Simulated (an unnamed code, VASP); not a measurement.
# Cross-check of MoSe2 between VASP and the unnamed code, part 2 of 3

One calculation is typed for both programs; each brings its own data sets. How far apart do they land? The cell is taken from a series of runs on this material, whose earlier steps may have relaxed, scaled, displaced or heated it; both programs get it as it stands.

VASP 6.6.1 and the unnamed code.

So far: Set-up; the unnamed code: zone-centre phonons, PBE.

## (3) VASP: zone-centre phonons, PBE

Level of this step: PBE, no spin polarisation; plane waves and PAW (Mo_sv, Se) (VASP).

The same cell, functional and mesh now go to VASP, with its own data sets.

Lines of VASP's logs that name or quote its potential files are left out.

The input, INCAR:

```
SYSTEM = MoSe2
PREC = Accurate
ENCUT = 500
EDIFF = 1E-08
NELM = 120
ISMEAR = 0
SIGMA = 0.01
LREAL = .FALSE.
ALGO = Normal
GGA = PE
NBANDS = 32
LASPH = .TRUE.
LORBIT = 11
LWAVE = .FALSE.
LCHARG = .FALSE.
ISIF = 2
IBRION = 8
GGA_COMPAT = .FALSE.
EFERMI = MIDGAP
KPAR = 2
```

The input, POSCAR:

```
MoSe2
1.0
    3.3204468077      0.0000000000      0.0000000000
   -1.6602234039      2.8755912874      0.0000000000
    0.0000000000      0.0000000000     15.1263962717
Mo Se
2 4
Direct
    0.3333333334      0.6666666668      0.2500000000
    0.6666666668      0.3333333334      0.7500000000
    0.3333333334      0.6666666668      0.6396807637
    0.6666666668      0.3333333334      0.1396807637
    0.3333333334      0.6666666668      0.8603192363
    0.6666666668      0.3333333334      0.3603192363
```

The input, KPOINTS:

```
Automatic mesh
0
Gamma
9 9 2
0 0 0
```

Potentials, in the order of the species: Mo_sv and Se (PBE family, release 64).

Started as:

```console
mpirun -np 2 vasp_std
```

The program printed:

```text
[banner, memory and clock lines left out]
running    2 mpi-ranks, on    1 nodes
 distrk:  each k-point on    1 cores,    2 groups
 distr:  one band on    1 cores,    1 groups

 POSCAR found type information on POSCAR MoSe
 POSCAR found :  2 types and       6 ions
 LDA part: xc-table for (Slater+PW92), standard interpolation
 POSCAR, INCAR and KPOINTS ok, starting setup
 FFT: planning ... GRIDC
 FFT: planning ... GRID_SOFT
 FFT: planning ... GRID
 WAVECAR not read
 entering main loop
       N       E                     dE             d eps       ncg     rms          rms(c)
DAV:   1     0.420650879863E+03    0.42065E+03   -0.28153E+04  1768   0.144E+03
DAV:   2    -0.182287882709E+02   -0.43888E+03   -0.42821E+03  1968   0.352E+02
DAV:   3    -0.414920960858E+02   -0.23263E+02   -0.22996E+02  1944   0.705E+01
DAV:   4    -0.420530677179E+02   -0.56097E+00   -0.55857E+00  1904   0.106E+01
DAV:   5    -0.420660812301E+02   -0.13014E-01   -0.13004E-01  2096   0.146E+00    0.240E+01
DAV:   6    -0.408168857713E+02    0.12492E+01   -0.15726E+01  1656   0.207E+01    0.740E+00
DAV:   7    -0.403613812135E+02    0.45550E+00   -0.98906E+00  1728   0.146E+01    0.648E+00
DAV:   8    -0.399859768636E+02    0.37540E+00   -0.13770E+00  1936   0.623E+00    0.162E+00
DAV:   9    -0.399870764137E+02   -0.10996E-02   -0.14806E-01  1912   0.183E+00    0.962E-01
DAV:  10    -0.399826789105E+02    0.43975E-02   -0.27618E-02  1992   0.977E-01    0.147E-01
DAV:  11    -0.399830837476E+02   -0.40484E-03   -0.10392E-03  1896   0.183E-01    0.541E-02
DAV:  12    -0.399831813010E+02   -0.97553E-04   -0.40718E-04  1848   0.114E-01    0.230E-02
DAV:  13    -0.399832283562E+02   -0.47055E-04   -0.71339E-05  1760   0.402E-02    0.135E-02
DAV:  14    -0.399832342672E+02   -0.59110E-05   -0.17649E-05  2032   0.219E-02    0.301E-03
DAV:  15    -0.399832345313E+02   -0.26407E-06   -0.91420E-07  1776   0.424E-03    0.353E-03
DAV:  16    -0.399832346439E+02   -0.11258E-06   -0.34499E-07  1600   0.269E-03    0.132E-03
DAV:  17    -0.399832346410E+02    0.28922E-08   -0.44096E-08  1768   0.106E-03
   1 F= -.39983235E+02 E0= -.39983235E+02  d E =0.000000E+00
 Linear response reoptimize wavefunctions to high precision
DAV:   1    -0.399832346399E+02    0.11323E-08   -0.39884E-09  1288   0.336E-04
DAV:   2    -0.399832346398E+02    0.85493E-10   -0.45502E-10  1040   0.108E-04
 Linear response DOF=           4
 Linear response progress:
  Degree of freedom:   1/  4
       N       E                     dE             d eps       ncg     rms          rms(c)
RMM:   1    -0.778759709813E+00   -0.77876E+00    0.39179E+00  5793   0.149E+01
RMM:   2    -0.574208561121E+00    0.20455E+00   -0.29573E-01  7829   0.261E+00    0.146E-01
RMM:   3    -0.573950334339E+00    0.25823E-03   -0.70432E-03 10067   0.380E-01    0.799E-02
RMM:   4    -0.572940079578E+00    0.10103E-02   -0.70306E-05 11270   0.113E-01    0.314E-02
RMM:   5    -0.572739665119E+00    0.20041E-03    0.47363E-04 11269   0.353E-02    0.547E-03
RMM:   6    -0.572833611820E+00   -0.93947E-04    0.13233E-04 10931   0.127E-02    0.153E-03
RMM:   7    -0.572868220707E+00   -0.34609E-04    0.16780E-06 11319   0.551E-03    0.905E-04
RMM:   8    -0.572885349844E+00   -0.17129E-04    0.39266E-06 10911   0.283E-03    0.384E-04
RMM:   9    -0.572886171905E+00   -0.82206E-06    0.87715E-06 11238   0.150E-03    0.107E-04
RMM:  10    -0.572889614833E+00   -0.34429E-05   -0.57313E-07 11510   0.816E-04    0.697E-05
RMM:  11    -0.572891160782E+00   -0.15459E-05    0.42979E-06 10875   0.503E-04    0.333E-05
RMM:  12    -0.572892606525E+00   -0.14457E-05    0.22853E-06 11345   0.310E-04    0.143E-05
RMM:  13    -0.572893208796E+00   -0.60227E-06    0.12799E-06 11898   0.187E-04    0.562E-06
RMM:  14    -0.572893529686E+00   -0.32089E-06    0.34455E-07 11852   0.118E-04    0.473E-06
RMM:  15    -0.572893689045E+00   -0.15936E-06    0.35556E-07 11107   0.802E-05    0.423E-06
RMM:  16    -0.572893868482E+00   -0.17944E-06    0.16729E-07 10743   0.598E-05    0.128E-06
RMM:  17    -0.572893925011E+00   -0.56529E-07    0.13722E-07 11074   0.426E-05    0.148E-06
RMM:  18    -0.572893982645E+00   -0.57633E-07   -0.88514E-08 10427   0.337E-05    0.106E-06
RMM:  19    -0.572894014254E+00   -0.31610E-07    0.65915E-08 10445   0.290E-05    0.402E-07
RMM:  20    -0.572894024599E+00   -0.10345E-07   -0.68838E-08  8295   0.244E-05    0.531E-07
RMM:  21    -0.572894036168E+00   -0.11568E-07    0.25715E-08  9216   0.226E-05    0.166E-07
RMM:  22    -0.572894050415E+00   -0.14247E-07   -0.98727E-08  6897   0.206E-05    0.125E-07
RMM:  23    -0.572894057906E+00   -0.74910E-08   -0.13730E-07  6505   0.197E-05    0.161E-07
RMM:  24    -0.572894058448E+00   -0.54151E-09   -0.67531E-08  7536   0.193E-05    0.963E-08
 first order change of Fermi-energy   0.92236E-03
 force on displaced ion       1 direction 1 : -16.908   0.001   0.000
 Linear response progress:
  Degree of freedom:   2/  4
       N       E                     dE             d eps       ncg     rms          rms(c)
RMM:   1    -0.924829744211E+00   -0.92483E+00    0.43651E+00  1779   0.152E+01
RMM:   2    -0.726111739144E+00    0.19872E+00   -0.31575E-01  2317   0.249E+00    0.146E-01
RMM:   3    -0.725301820450E+00    0.80992E-03   -0.71343E-03  2634   0.382E-01    0.774E-02
RMM:   4    -0.724128930084E+00    0.11729E-02   -0.70918E-04  2867   0.110E-01    0.394E-02
RMM:   5    -0.723914174972E+00    0.21476E-03   -0.71222E-05  3088   0.350E-02    0.222E-02
RMM:   6    -0.723791274192E+00    0.12290E-03   -0.23830E-05  2809   0.160E-02    0.290E-03
RMM:   7    -0.723802239535E+00   -0.10965E-04   -0.86822E-06  2877   0.471E-03    0.164E-03
RMM:   8    -0.723812507720E+00   -0.10268E-04   -0.19735E-06  2935   0.266E-03    0.602E-04
RMM:   9    -0.723810466992E+00    0.20407E-05   -0.62399E-07  2738   0.114E-03    0.134E-04
RMM:  10    -0.723809491552E+00    0.97544E-06    0.57647E-07  3106   0.494E-04    0.497E-05
RMM:  11    -0.723809519673E+00   -0.28121E-07   -0.13945E-07  3140   0.255E-04    0.345E-05
RMM:  12    -0.723809977234E+00   -0.45756E-06    0.32696E-07  2787   0.191E-04    0.140E-05
RMM:  13    -0.723809927407E+00    0.49826E-07    0.23585E-07  3137   0.109E-04    0.106E-05
RMM:  14    -0.723810034660E+00   -0.10725E-06    0.53493E-07  3085   0.765E-05    0.781E-06
RMM:  15    -0.723810166188E+00   -0.13153E-06    0.49992E-07  3217   0.579E-05    0.469E-06
RMM:  16    -0.723810227198E+00   -0.61011E-07    0.18633E-07  3318   0.458E-05    0.249E-06
RMM:  17    -0.723810286977E+00   -0.59779E-07    0.11820E-07  3076   0.379E-05    0.720E-07
RMM:  18    -0.723810285058E+00    0.19194E-08    0.14807E-07  2858   0.313E-05    0.102E-06
RMM:  19    -0.723810315202E+00   -0.30144E-07    0.26135E-07  2779   0.290E-05    0.388E-07
RMM:  20    -0.723810314707E+00    0.49517E-09    0.74296E-08  2332   0.264E-05    0.337E-07
 first order change of Fermi-energy  -0.10325E-05
 force on displaced ion       1 direction 3 :   0.000   0.000 -25.948
 Linear response progress:
  Degree of freedom:   3/  4
       N       E                     dE             d eps       ncg     rms          rms(c)
RMM:   1    -0.772953127906E-01   -0.77295E-01   -0.14156E-02 12523   0.969E-01
RMM:   2    -0.706079449935E-01    0.66874E-02   -0.86474E-03  8390   0.292E-01    0.836E-02
RMM:   3    -0.707996237555E-01   -0.19168E-03   -0.92916E-04  9830   0.659E-02    0.516E-02
RMM:   4    -0.710454547331E-01   -0.24583E-03   -0.10931E-04  9203   0.378E-02    0.674E-03
RMM:   5    -0.710172806244E-01    0.28174E-04   -0.17090E-05 10019   0.895E-03    0.389E-03
RMM:   6    -0.709978437434E-01    0.19437E-04   -0.18137E-06  9566   0.413E-03    0.788E-04
RMM:   7    -0.710004532742E-01   -0.26095E-05    0.19664E-08 10149   0.111E-03    0.335E-04
RMM:   8    -0.710017876412E-01   -0.13344E-05    0.58449E-08 10050   0.360E-04    0.133E-04
RMM:   9    -0.710025151807E-01   -0.72754E-06    0.38601E-07 10060   0.154E-04    0.476E-05
RMM:  10    -0.710026440743E-01   -0.12889E-06    0.49401E-07  9865   0.644E-05    0.212E-05
RMM:  11    -0.710026397843E-01    0.42900E-08    0.51341E-07 10089   0.388E-05    0.503E-06
RMM:  12    -0.710026628834E-01   -0.23099E-07    0.45607E-07 10472   0.232E-05    0.258E-06
RMM:  13    -0.710026729771E-01   -0.10094E-07    0.50920E-07  9331   0.186E-05    0.976E-07
RMM:  14    -0.710026739917E-01   -0.10146E-08    0.49912E-07  8529   0.167E-05    0.269E-07
RMM:  15    -0.710026729488E-01    0.10429E-08    0.51244E-07  6381   0.160E-05    0.208E-07
RMM:  16    -0.710026740298E-01   -0.10810E-08    0.50786E-07  6051   0.159E-05    0.163E-07
RMM:  17    -0.710026738583E-01    0.17157E-09    0.51674E-07  5829   0.159E-05    0.688E-08
 first order change of Fermi-energy   0.20159E-03
 force on displaced ion       3 direction 1 :  -8.055  -0.000  -0.001
 Linear response progress:
  Degree of freedom:   4/  4
       N       E                     dE             d eps       ncg     rms          rms(c)
RMM:   1    -0.132479159682E+00   -0.13248E+00   -0.85679E-03  3762   0.105E+00
RMM:   2    -0.121915856889E+00    0.10563E-01   -0.89719E-03  2489   0.309E-01    0.226E-01
RMM:   3    -0.121899338647E+00    0.16518E-04   -0.18299E-03  2599   0.105E-01    0.171E-01
RMM:   4    -0.121964059661E+00   -0.64721E-04   -0.20599E-04  2470   0.590E-02    0.468E-02
RMM:   5    -0.122006362036E+00   -0.42302E-04   -0.28549E-05  2318   0.374E-02    0.113E-02
RMM:   6    -0.122012591341E+00   -0.62293E-05   -0.14941E-05  2620   0.123E-02    0.587E-03
RMM:   7    -0.122011829955E+00    0.76139E-06   -0.15398E-05  2826   0.503E-03    0.268E-03
RMM:   8    -0.122013097098E+00   -0.12671E-05   -0.37679E-06  2583   0.177E-03    0.617E-04
RMM:   9    -0.122014607659E+00   -0.15106E-05    0.35049E-06  2706   0.767E-04    0.325E-04
RMM:  10    -0.122016187814E+00   -0.15802E-05    0.75829E-07  2614   0.421E-04    0.174E-04
RMM:  11    -0.122017993657E+00   -0.18058E-05    0.16696E-08  2557   0.368E-04    0.104E-04
RMM:  12    -0.122018855528E+00   -0.86187E-06   -0.21159E-07  2638   0.236E-04    0.413E-05
RMM:  13    -0.122018914780E+00   -0.59252E-07    0.36160E-08  2848   0.780E-05    0.217E-05
RMM:  14    -0.122018919119E+00   -0.43391E-08   -0.19015E-07  2725   0.395E-05    0.976E-06
RMM:  15    -0.122018911188E+00    0.79310E-08   -0.33092E-07  2785   0.286E-05    0.244E-06
RMM:  16    -0.122018899821E+00    0.11367E-07   -0.24877E-07  2875   0.204E-05    0.108E-06
RMM:  17    -0.122018899274E+00    0.54724E-09   -0.28601E-07  2620   0.175E-05    0.443E-07
RMM:  18    -0.122018897097E+00    0.21765E-08   -0.27342E-07  2041   0.166E-05    0.161E-07
RMM:  19    -0.122018897355E+00   -0.25779E-09   -0.28360E-07  1749   0.164E-05    0.504E-08
 first order change of Fermi-energy  -0.70769E+00
 force on displaced ion       3 direction 3 :   0.000  -0.000 -14.588
 Linear response finished
```

Hardware: 2 MPI ranks of AMD EPYC 9R45 (Zen 5), shared host.

(Continued in part 3 of 3.)

[Lines on the potential files, build, host, timing and source positions are cut from VASP's logs without a mark.]

[Logs are printed without paths, hosts, clocks, repeated set-up lines and the standing remarks that a program may print on its own settings, such as how far it seeks lower states.]

[Hosts, paths, dates, database ids (printed as entryN), source tags and the programs' standing remarks are cut or masked in the printed files.]

[VASP runs that did not converge can be left out without a line of their own.]
